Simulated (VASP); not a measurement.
# TiHg (P4/mmm) in VASP: a series of runs

TiHg is run at these levels: r2SCAN; tasks: single point.

Program: VASP 6.6.1. These are calculated values, not measurements. Logs are shortened: lines on timing, memory, paths and dates and some standing lists are left out, and cuts for length are marked.

**1. The cell of the first run**

Symmetry: P4/mmm, No. 123, tetragonal system. The conventional cell has a = 2.768 Å, b = 2.768 Å, c = 4.203 Å, α = 90.00°, β = 90.00°, γ = 90.00°. Within 3.6 Å of Ti (site symmetry 4/mmm) lie 4 Ti at 2.77 Å and 8 Hg at 2.87 Å. Hg (site symmetry 4/mmm) has 4 Hg at 2.77 Å and 8 Ti at 2.87 Å within 3.6 Å.

**2. Single point, r2SCAN (strain -0.080 along x and y, +0.040 along z)**

File POSCAR:

```
TiHg
1.0
    2.7682800000      0.0000000000      0.0000000000
    0.0000000000      2.7682800000      0.0000000000
    0.0000000000      0.0000000000      4.2026400000
Ti Hg
1 1
Direct
    0.5000000000      0.5000000000      0.5000000000
    0.0000000000      0.0000000000      0.0000000000
```

File INCAR.step1:

```
SYSTEM = TiHg
  PREC = Accurate
  ENCUT = 600
  ISMEAR = 0
  SIGMA = 0.15
  LREAL = .FALSE.
  LASPH = .TRUE.
  NELM = 120
  NBANDS = 23
  GGA = PE
  ALGO = Normal
  EDIFF = 1E-5
  LWAVE = .TRUE.
  LCHARG = .FALSE.
  GGA_COMPAT = .FALSE.
```

File INCAR.step2:

```
SYSTEM = TiHg
  PREC = Accurate
  ENCUT = 600
  EDIFF = 1E-6
  ISMEAR = 0
  SIGMA = 0.15
  LREAL = .FALSE.
  LASPH = .TRUE.
  NELM = 120
  ALGO = Normal
  ISIF = 2
  LWAVE = .FALSE.
  LCHARG = .TRUE.
  METAGGA = R2SCAN
  LMIXTAU = .TRUE.
  LELF = .TRUE.
  LVHAR = .TRUE.
  NBANDS = 23
  ISTART = 1
  GGA_COMPAT = .FALSE.
```

File KPOINTS:

```
Automatic mesh
0
G
  16 16 12
  0 0 0
```

Potentials or basis: VASP PAW PBE potentials, release 64 (Ti_sv, Hg_sv_GW).

Started as:

```bash
$ cat potpaw_PBE.64/Ti_sv/POTCAR potpaw_PBE.64/Hg_sv_GW/POTCAR > POTCAR
$ cp INCAR.step1 INCAR
$ mpirun -np 1 vasp_std > vasp.out
$ cp INCAR.step2 INCAR
$ mpirun -np 1 vasp_std > vasp.out
```

OUTCAR:

```text
SYSTEM = TiHg
   PREC = Accurate
   ENCUT = 600
   EDIFF = 1E-6
   ISMEAR = 0
   LREAL = .FALSE.
   LASPH = .TRUE.
   NELM = 120
   ISIF = 2
   METAGGA = R2SCAN
   ISTART = 1

 ion  position               nearest neighbor table
   1  0.500  0.500  0.500-   2 2.87   2 2.87   2 2.87   2 2.87   2 2.87   2 2.87   2 2.87   2 2.87

   2  0.000  0.000  0.000-   1 2.87   1 2.87   1 2.87   1 2.87   1 2.87   1 2.87   1 2.87   1 2.87

  LATTYP: Found a simple tetragonal cell.
 ALAT       =     2.7682800000
 C/A-ratio  =     1.5181412285

  Lattice vectors:

 A1 = (   2.7682800000,   0.0000000000,   0.0000000000)
 A2 = (   0.0000000000,   2.7682800000,   0.0000000000)
 A3 = (   0.0000000000,   0.0000000000,   4.2026400000)

Analysis of symmetry for initial positions (statically):
=====================================================================
 Subroutine PRICEL returns:
 Original cell was already a primitive cell.

 Routine SETGRP: Setting up the symmetry group for a
 simple tetragonal supercell.

 Subroutine GETGRP returns: Found 16 space group operations
 (whereof 16 operations were pure point group operations)
 out of a pool of 16 trial point group operations.

The static configuration has the point symmetry D_4h.

Analysis of symmetry for dynamics (positions and initial velocities):
=====================================================================
 Subroutine PRICEL returns:
 Original cell was already a primitive cell.

 Routine SETGRP: Setting up the symmetry group for a
 simple tetragonal supercell.

 Subroutine GETGRP returns: Found 16 space group operations
 (whereof 16 operations were pure point group operations)
 out of a pool of 16 trial point group operations.

The dynamic configuration has the point symmetry D_4h.

 Subroutine INISYM returns: Found 16 space group operations
 (whereof 16 operations are pure point group operations),
 and found     1 'primitive' translations

----------------------------------------------------------------------------------------

                                     Primitive cell

  volume of cell :      32.2064

  direct lattice vectors                    reciprocal lattice vectors
     2.768280000  0.000000000  0.000000000     0.361235135  0.000000000  0.000000000
     0.000000000  2.768280000  0.000000000     0.000000000  0.361235135  0.000000000
     0.000000000  0.000000000  4.202640000     0.000000000  0.000000000  0.237945672

  length of vectors
     2.768280000  2.768280000  4.202640000     0.361235135  0.361235135  0.237945672

  position of ions in fractional coordinates (direct lattice)
     0.500000000  0.500000000  0.500000000
     0.000000000  0.000000000  0.000000000

  ion indices of the primitive-cell ions
   primitive index   ion index
                 1           1
                 2           2

----------------------------------------------------------------------------------------

 KPOINTS: Automatic mesh

Automatic generation of k-mesh.
 Grid dimensions read from file:
 generate k-points for:   16   16   12

 Generating k-lattice:

  Cartesian coordinates                     Fractional coordinates (reciprocal lattice)
     0.022577196  0.000000000  0.000000000     0.062500000  0.000000000  0.000000000
     0.000000000  0.022577196  0.000000000     0.000000000  0.062500000  0.000000000
     0.000000000  0.000000000  0.019828806     0.000000000  0.000000000  0.083333333

  Length of vectors
     0.022577196  0.022577196  0.019828806

  Shift w.r.t. Gamma in fractional coordinates (k-lattice)
     0.000000000  0.000000000  0.000000000

 Subroutine IBZKPT returns following result:
 ===========================================

 Found    315 irreducible k-points:

 Following reciprocal coordinates:
            Coordinates               Weight
  0.000000  0.000000  0.000000      1.000000
  0.062500  0.000000  0.000000      4.000000
  0.125000  0.000000  0.000000      4.000000
  0.187500  0.000000  0.000000      4.000000
  0.250000  0.000000  0.000000      4.000000
  0.312500  0.000000  0.000000      4.000000
[... 16 lines left out ...]
  0.437500  0.125000  0.000000      8.000000
  0.500000  0.125000  0.000000      4.000000
 [... further k-points ...]
   k-points           NKPTS =    315   k-points in BZ     NKDIM =    315   number of bands    NBANDS=     23
   number of dos      NEDOS =    301   number of ions     NIONS =      2
   total plane-waves  NPLWV =  20736
   dimension x,y,z NGX =    24 NGY =   24 NGZ =   36
   dimension x,y,z NGXF=    48 NGYF=   48 NGZF=   72
   ions per type =               1   1
   NGX,Y,Z   is equivalent  to a cutoff of  14.41, 14.41, 14.24 a.u.
   NGXF,Y,Z  is equivalent  to a cutoff of  28.83, 28.83, 28.48 a.u.
 SYSTEM =  TiHg
   PREC   = accura    normal or accurate (medium, high low for compatibility)
   ISTART =      1    job   : 0-new  1-cont  2-samecut
   ICHARG =      0    charge: 1-file 2-atom 10-const
   ISPIN  =      1    spin polarized calculation?
   LNONCOLLINEAR =      F non collinear calculations
   LSORBIT =      F    spin-orbit coupling
   LASPH  =      T    aspherical Exc in radial PAW
   ENCUT  =  600.0 eV  44.10 Ry    6.64 a.u.   5.53  5.53  8.39*2*pi/ulx,y,z
   NELM   =    120;   NELMIN=  2; NELMDL=  0     # of ELM steps
   EDIFF  = 0.1E-05   stopping-criterion for ELM
   LREAL  =      F    real-space projection
   EDIFFG = 0.1E-04   stopping-criterion for IOM
   NSW    =      0    number of steps for IOM
   IBRION =     -1    ionic relax: 0-MD 1-quasi-New 2-CG
   NFREE  =      0    steps in history (QN), initial steepest desc. (CG)
   ISIF   =      2    stress and relaxation
   ISYM   =      2    0-nonsym 1-usesym 2-fastsym
   POTIM  = 0.5000    time-step for ionic-motion
   TEBEG  =    0.0;   TEEND  =   0.0 temperature during run
   PSTRESS=    0.0 pullay stress
   NELECT =      32.0000    total number of electrons
   NUPDOWN=      -1.0000    fix difference up-down
   EMIN   =  10.00;   EMAX   =-10.00  energy-range for DOS
   EFERMI =   0.00;   METHOD = LEGACY
   ISMEAR =     0;   SIGMA  =   0.15  broadening in eV -4-tet -1-fermi 0-gaus
   EFERMI_NEDOS =   21; number of points for ismear=-14 and -15
   IALGO  =     38    algorithm
   IMIX   =      4    mixing-type and parameters
     AMIX     =   0.40;   BMIX     =  1.00
     AMIX_MAG =   1.60;   BMIX_MAG =  1.00
  volume/ion in A,a.u.               =      16.10       108.67
  Fermi-wavevector in a.u.,A,eV,Ry     =   1.633594  3.087045 36.308899  2.668629
  Thomas-Fermi vector in A             =   2.725373
   LORBIT       =      0    0 simple, 1 ext, 2 COOP (PROOUT), +10 PAW based schemes
   METAGGA = R2SCAN    functional components
   LHFCALC =     F    Hartree Fock is set to
   AEXX    =    0.0000 exact exchange contribution
   IVDW    =     0    specifies the selected vdW correction
   LEPSILON=     F    determine dielectric tensor
   LRPA    =     F    only Hartree local field effects (RPA)
 non-spin polarized calculation
 Gauss-broadening in eV      SIGMA  =   0.15
  energy-cutoff  :      600.00
  volume of cell :       32.21
 maximum number of plane-waves:      1101
 NGX is ok and might be reduce to    24
   NGX = 11   NGY = 11   NGZ = 17

 number of electron      32.0000006 magnetization

 Free energy of the ion-electron system (eV)
  ---------------------------------------------------
  ext. energy  EPLUGINS =         0.00000000
  ---------------------------------------------------
  free energy    TOTEN  =       -62.05916413 eV

  energy without entropy =      -62.03985297  energy(sigma->0) =      -62.04950855

 E-fermi :  10.1722     XC(G=0): -13.8803

 val. band max:       10.1650001333   @ k =   0.3750   0.1250   0.2500
 cond. band min:      10.1742207968   @ k =   0.4375   0.1250   0.3333
 fundamental gap:      0.0092206634
 Fermi energy:        10.1721902325

 k-point     1 :       0.0000    0.0000    0.0000
  band No.  band energies     occupation
      1    -108.3184      2.00000
      2     -56.0026      2.00000
      3     -55.9677      2.00000
      4     -55.9677      2.00000
      5     -48.9881      2.00000
      6     -24.4237      2.00000
[... 15 lines left out ...]
     22      21.2872      0.00000
     23      21.2872      0.00000

 k-point     2 :       0.0625    0.0000    0.0000
  band No.  band energies     occupation
      1    -108.3182      2.00000
      2     -56.0021      2.00000
      3     -55.9732      2.00000
      4     -55.9673      2.00000
      5     -48.9851      2.00000
      6     -24.4212      2.00000
[... 15 lines left out ...]
     22      20.7207      0.00000
     23      21.4819      0.00000

 k-point     3 :       0.1250    0.0000    0.0000
  band No.  band energies     occupation
      1    -108.3176      2.00000
      2     -56.0007      2.00000
      3     -55.9889      2.00000
      4     -55.9661      2.00000
      5     -48.9768      2.00000
      6     -24.4141      2.00000
[... 15 lines left out ...]
     22      19.4981      0.00000
     23      22.0410      0.00000

 k-point     4 :       0.1875    0.0000    0.0000
  band No.  band energies     occupation
      1    -108.3167      2.00000
      2     -56.0122      2.00000
      3     -55.9986      2.00000
      4     -55.9643      2.00000
      5     -48.9642      2.00000
      6     -24.4035      2.00000
[... 15 lines left out ...]
     22      18.4343      0.00000
     23      22.9042      0.00000

 k-point     5 :       0.2500    0.0000    0.0000
  band No.  band energies     occupation
      1    -108.3156      2.00000
      2     -56.0398      2.00000
      3     -55.9961      2.00000
      4     -55.9621      2.00000
      5     -48.9494      2.00000
      6     -24.3910      2.00000
[... 434 lines left out ...]
 k-point    22 :       0.3750    0.1250    0.0000
  band No.  band energies     occupation
      1    -108.3128      2.00000
      2     -56.0884      2.00000
      3     -55.9897      2.00000
      4     -55.9790      2.00000
      5     -48.9111      2.00000
      6     -24.3572      2.00000
[... 15 lines left out ...]
     22      17.9574      0.00000
     23      22.8119      0.00000

 k-point    23 :       0.4375    0.1250    0.0000
  band No.  band energies     occupation
      1    -108.3122      2.00000
      2     -56.1038      2.00000
      3     -55.9883      2.00000
      4     -55.9777      2.00000
      5     -48.9027      2.00000
      6     -24.3900      2.00000
[... 15 lines left out ...]
     22      18.9386      0.00000
     23      21.7203      0.00000

 k-point    24 :       0.5000    0.1250    0.0000
  band No.  band energies     occupation
      1    -108.3120      2.00000
      2     -56.1092      2.00000
      3     -55.9878      2.00000
      4     -55.9773      2.00000
      5     -48.8997      2.00000
      6     -24.4119      2.00000
[... 15 lines left out ...]
     22      19.8768      0.00000
     23      20.7361      0.00000

 [... further k-points ...]
[... 5 lines left out ...]
  --------------------------------------------------------------------------------------
  -------------------------------------------------------------------------------------
  Total        4.8633228      4.8633228      3.0385059      0.0000000     -0.0000000      0.0000000
  in kB      241.9365382    241.9365382    151.1570634      0.0000000     -0.0000000      0.0000000
  external PRESSURE =     211.6767133 kB  Pullay stress =       0.0000000 kB

 VOLUME and BASIS-vectors are now :
 -----------------------------------------------------------------------------
  energy-cutoff  :      600.00
  volume of cell :       32.21
      direct lattice vectors                 reciprocal lattice vectors
     2.768280000  0.000000000  0.000000000     0.361235135  0.000000000  0.000000000
     0.000000000  2.768280000  0.000000000     0.000000000  0.361235135  0.000000000
     0.000000000  0.000000000  4.202640000     0.000000000  0.000000000  0.237945672

 POSITION                                       TOTAL-FORCE (eV/Angst)
 -----------------------------------------------------------------------------------
      1.38414      1.38414      2.10132         0.000000      0.000000      0.000000
      0.00000      0.00000      0.00000         0.000000      0.000000      0.000000
 -----------------------------------------------------------------------------------
    total drift:                                0.000000      0.000000      0.000000

  FREE ENERGIE OF THE ION-ELECTRON SYSTEM (eV)
  ---------------------------------------------------
  free  energy   TOTEN  =       -62.0591641319 eV

  energy  without entropy=      -62.0398529650  energy(sigma->0) =      -62.04950855
```

Run time: 5.3 min. Hardware: 1 thread of Intel Xeon 6975P-C (Granite Rapids), shared host; peak memory 0.46 GiB.

What came out:

- Free energy: -62.0592 eV
- Pressure: 21.2 GPa
- Band gap on the k mesh: zero (bands 16 and 17 overlap by 1.66 eV)

Stress tensor (GPa, compression positive):
```
24.19  0.00  0.00
 0.00 24.19  0.00
 0.00  0.00 15.12
```

Levels at points of the mesh, in eV from the Fermi level:
```tsv
k point	band 12	band 13	band 14	band 15	band 16	band 17	band 18	band 19	band 20	band 21
(0.00, 0.00, 0.00)	-7.59	-7.59	-6.87	-0.91	-0.79	-0.25	2.65	2.65	3.66	7.57
(0.50, 0.00, 0.00)	-8.00	-7.33	-4.19	-2.86	-1.88	-0.60	1.92	2.50	4.65	7.93
(0.50, 0.50, 0.00)	-8.24	-5.82	-1.79	0.82	0.82	1.30	1.30	2.21	4.38	5.75
(0.00, 0.00, 0.50)	-7.51	-7.51	-6.86	-5.59	-1.16	0.16	1.96	1.96	3.62	14.14
(0.50, 0.00, 0.50)	-7.93	-7.43	-3.30	-2.35	-0.88	-0.51	2.29	2.48	2.74	4.17
(0.50, 0.50, 0.50)	-7.46	-5.82	-2.65	-1.85	-1.85	1.85	3.11	4.38	6.09	6.09
```

Caveat: the cell differs from its parent crystal (strain -0.080 along x and y, +0.040 along z); the stress differs along the axes, from 15 to 24 GPa; the PAW data sets were made with another functional, which shifts forces and pressure a little; spin-orbit coupling is left out, which moves the levels of the heavy elements.

**3. Single point, r2SCAN (strain -0.080 along x and y, +0.080 along z)**

POSCAR: that of step 2 with these lines changed.

```diff
@@ -4,3 +4,3 @@
     0.0000000000      2.7682800000      0.0000000000
-    0.0000000000      0.0000000000      4.2026400000
+    0.0000000000      0.0000000000      4.3642800000
 Ti Hg
```

File INCAR.step1:

```
SYSTEM = TiHg
PREC = Accurate
ENCUT = 600
ISMEAR = 0
SIGMA = 0.15
LREAL = .False.
LASPH = .True.
NELM = 120
NBANDS = 23
GGA = PE
ALGO = Normal
EDIFF = 1E-5
LWAVE = .True.
LCHARG = .False.
GGA_COMPAT = .False.
```

File INCAR.step2:

```
SYSTEM = TiHg
PREC = Accurate
ENCUT = 600
EDIFF = 1E-6
ISMEAR = 0
SIGMA = 0.15
LREAL = .False.
LASPH = .True.
NELM = 120
ALGO = Normal
ISIF = 2
LWAVE = .False.
LCHARG = .False.
METAGGA = R2SCAN
LMIXTAU = .True.
NBANDS = 23
ISTART = 1
GGA_COMPAT = .False.
```

File KPOINTS:

```
Automatic mesh
0
Gamma
  16 16 12
  0 0 0
```

Potentials or basis: VASP PAW PBE potentials, release 64 (Ti_sv, Hg_sv_GW).

Started as:

```bash
$ cat potpaw_PBE.64/Ti_sv/POTCAR potpaw_PBE.64/Hg_sv_GW/POTCAR > POTCAR
$ cp INCAR.step1 INCAR
$ mpirun -np 1 vasp_std > vasp.out
$ cp INCAR.step2 INCAR
$ mpirun -np 1 vasp_std > vasp.out
```

It took 5.3 min on 1 thread of Intel Xeon 6975P-C (Granite Rapids), shared host; peak memory 0.47 GiB.

It converged, with:

- Free energy: -62.1400 eV
- Pressure: 14.0 GPa
- Band gap on the k mesh: zero (bands 16 and 17 overlap by 1.73 eV)

Stress tensor (GPa, compression positive):
```
18.13  0.00  0.00
 0.00 18.13  0.00
 0.00  0.00  5.82
```

Levels at points of the mesh, in eV from the Fermi level:
| k point | band 13 | band 14 | band 15 | band 16 | band 17 | band 18 | band 19 | band 20 |
| --- | --- | --- | --- | --- | --- | --- | --- | --- |
| (0.00, 0.00, 0.00) | -7.40 | -6.71 | -0.99 | -0.93 | -0.65 | 2.62 | 2.62 | 3.65 |
| (0.50, 0.00, 0.00) | -7.16 | -3.94 | -2.69 | -1.86 | -0.55 | 1.97 | 2.56 | 4.50 |
| (0.50, 0.50, 0.00) | -5.68 | -1.72 | 1.04 | 1.04 | 1.15 | 1.15 | 2.17 | 4.34 |
| (0.00, 0.00, 0.50) | -7.33 | -6.70 | -5.52 | -1.11 | 0.00 | 2.07 | 2.07 | 3.62 |
| (0.50, 0.00, 0.50) | -7.22 | -3.12 | -2.24 | -0.81 | -0.56 | 2.24 | 2.33 | 2.74 |
| (0.50, 0.50, 0.50) | -5.67 | -2.51 | -1.59 | -1.59 | 1.80 | 3.22 | 4.35 | 5.77 |

Caveat: the cell differs from its parent crystal (strain -0.080 along x and y, +0.080 along z); the stress differs along the axes, from 6 to 18 GPa; the PAW data sets were made with another functional, which shifts forces and pressure a little; spin-orbit coupling is left out, which moves the levels of the heavy elements.
